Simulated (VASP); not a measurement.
**Ca2Ge in VASP 6.6.1, single-point calculation**

INCAR

```
LASPH = .TRUE.
NELM = 65
ENCUTT = 520
LWAVE = .FALSE.
NSW = 0
ISIF = 2
LREAL = .FALSE.
IBRION = -1
ISMEAR = -1
PREC = Accurate
NBANDS = 24
GGA = PE
SIGMA = 0.02
EDIFF = 1E-7
LCHARG = .FALSE.
```

KPOINTS

```
KPOINTS created by Atomic Simulation Environment
0
Gamma
6 6 6
0 0 0
```

POSCAR

```
Ca Ge
 1.0000000000000000
     0.0000000000000000    3.7162372344999999    3.5520666498000000
     3.7162372344999999    0.0000000000000000    3.5520666498000000
     3.7162372344999999    3.7162372344999999    0.0000000000000000
 Ca  Ge
   2   1
Cartesian
  5.5743558517500000  5.5743558517500000  5.3280999746999989
  1.8581186172499999  1.8581186172499999  1.7760333249000000
  0.0000000000000000  0.0000000000000000  0.0000000000000000
```

The recommended PBE PAW datasets give the neutral cell 34 valence electrons.

Command

```
mpirun -np 1 vasp_std
```

Question: Predict the outcome of this run.

Answer: It converged. Results: gap between bands v and c on the k mesh 0.51 eV; least direct gap on the k mesh 0.51 eV; pressure -1.7 GPa. Band v is the last that the valence electrons fill when counted band by band, and c is the next.

OSZICAR

```
N       E                     dE             d eps       ncg     rms          rms(c)
DAV:   1     0.258245868417E+03    0.25825E+03   -0.13612E+04  1592   0.163E+03
DAV:   2     0.196480501944E+02   -0.23860E+03   -0.23290E+03  1480   0.491E+02
DAV:   3    -0.771817960375E+01   -0.27366E+02   -0.27202E+02  2040   0.123E+02
DAV:   4    -0.106531990399E+02   -0.29350E+01   -0.29262E+01  2608   0.302E+01
DAV:   5    -0.107173749471E+02   -0.64176E-01   -0.64171E-01  1952   0.411E+00    0.531E+00
DAV:   6    -0.102146408696E+02    0.50273E+00   -0.10590E+00  1864   0.428E+00    0.286E+00
DAV:   7    -0.101399742327E+02    0.74667E-01   -0.39407E-01  2024   0.315E+00    0.790E-01
DAV:   8    -0.101425263436E+02   -0.25521E-02   -0.54910E-02  1992   0.338E+00    0.156E-01
DAV:   9    -0.101427191975E+02   -0.19285E-03   -0.88733E-03  1936   0.982E-01    0.118E-01
DAV:  10    -0.101427758654E+02   -0.56668E-04   -0.16795E-03  2024   0.258E-01    0.296E-02
DAV:  11    -0.101427719632E+02    0.39022E-05   -0.18961E-04  2008   0.837E-02    0.725E-03
DAV:  12    -0.101427749408E+02   -0.29776E-05   -0.18256E-05  2176   0.286E-02    0.364E-03
DAV:  13    -0.101427755355E+02   -0.59465E-06   -0.49252E-06  2480   0.191E-02    0.303E-03
DAV:  14    -0.101427753824E+02    0.15305E-06   -0.26979E-07  1760   0.306E-03    0.221E-03
DAV:  15    -0.101427750520E+02    0.33042E-06   -0.21601E-07  1568   0.545E-03    0.211E-04
DAV:  16    -0.101427750637E+02   -0.11744E-07   -0.16958E-08  1176   0.118E-03
   1 F= -.10142775E+02 E0= -.10142775E+02  d E =-.655125E-07
```

One setting is odd (misspelt tag), but here it hardly changes the result.

On sound settings PBE gives a gap of 0.51 eV on its mesh and a pressure of -1.5 GPa for the intended cell. This run's energy (σ→0) differs from it by -4 meV an atom.

Time and hardware: the VASP run behind this (3 atoms in its input) took 37 s (wall time) on one MPI rank of Intel Xeon Platinum 8488C. The host was shared with other jobs, which can slow a run.
